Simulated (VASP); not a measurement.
HfH3:

```
Hf H
1.0
     0.00693    3.00422   -0.04142
     1.56932    1.54673   -3.15970
    -4.43864    1.53288   -3.03116
Hf H
2 6
Direct
  0.01002 0.48884 0.49964
  0.00367 0.00211 0.99377
  0.73987 0.13462 0.38271
  0.75636 0.62883 0.87196
  0.25016 0.38075 0.12391
  0.24443 0.87341 0.62479
  0.50436 0.74406 0.25087
  0.49113 0.24738 0.75236
```

The cell comes from a database or a generator and needn't be the stable form of this composition.

The cell isn't the ideal one: all atoms moved at random, sigma 0.02 Å a component, cell strained at random, sigma 0.03.

```yaml
Program: VASP 6.6.1
Task: relaxation of cell and atoms
Functional: PBE
Potentials_or_basis: VASP PAW PBE potentials, release 64 (Hf_pv, H)
Cutoff: 600 eV
k_mesh: 10 × 8 × 5
Occupations: gaussian, width 0.05 eV
Spin: no spin polarisation
```

At the start: pressure 3.1 GPa; volume 7.01 Å³/atom.

Task: Where does the relaxation end?

Result: Over 11 steps the energy falls by 17.8 meV/atom and the volume is 7.03 Å³/atom (+0.4 %); space group I4/mmm (No. 139, to 0.05 Å).

Step by step:
```
step  energy change (eV)  largest force (eV/Å)  pressure (GPa)  volume (Å³)
   1              0.0000                0.6115            3.09        56.04
   2             -0.0925                0.2193           -1.01        57.13
   3             -0.1016                0.2680           -2.59        57.62
   4             -0.1287                0.1185           -1.21        56.82
   5             -0.1369                0.0616            0.14        56.14
   6             -0.1370                0.0603            0.31        56.07
   7             -0.1396                0.0399            0.16        56.14
   8             -0.1418                0.0438           -0.11        56.27
   9             -0.1420                0.0192            0.07        56.22
  10             -0.1420                0.0159            0.06        56.22
  11             -0.1421                0.0087           -0.02        56.25
```

Final structure:
```
Hf H
1.0
    -0.00003    3.06488    0.00457
     1.52832    1.52962   -2.98636
    -4.60443    1.52991   -3.00276
Hf H
2 6
Direct
  0.99996 0.49996 0.49985
  0.00028 0.00017 0.99998
  0.75088 0.12368 0.37517
  0.75077 0.62383 0.87494
  0.24931 0.37662 0.12495
  0.24907 0.87594 0.62491
  0.50021 0.75022 0.24983
  0.49952 0.24958 0.75039
```

The PBE cell relaxation behind this (8 atoms in its input) took 14 min (wall time) on one MPI rank of AMD EPYC 9R45 (Zen 5). Command: `mpirun -np 1 vasp_std > vasp.out`. The host was shared with other jobs.
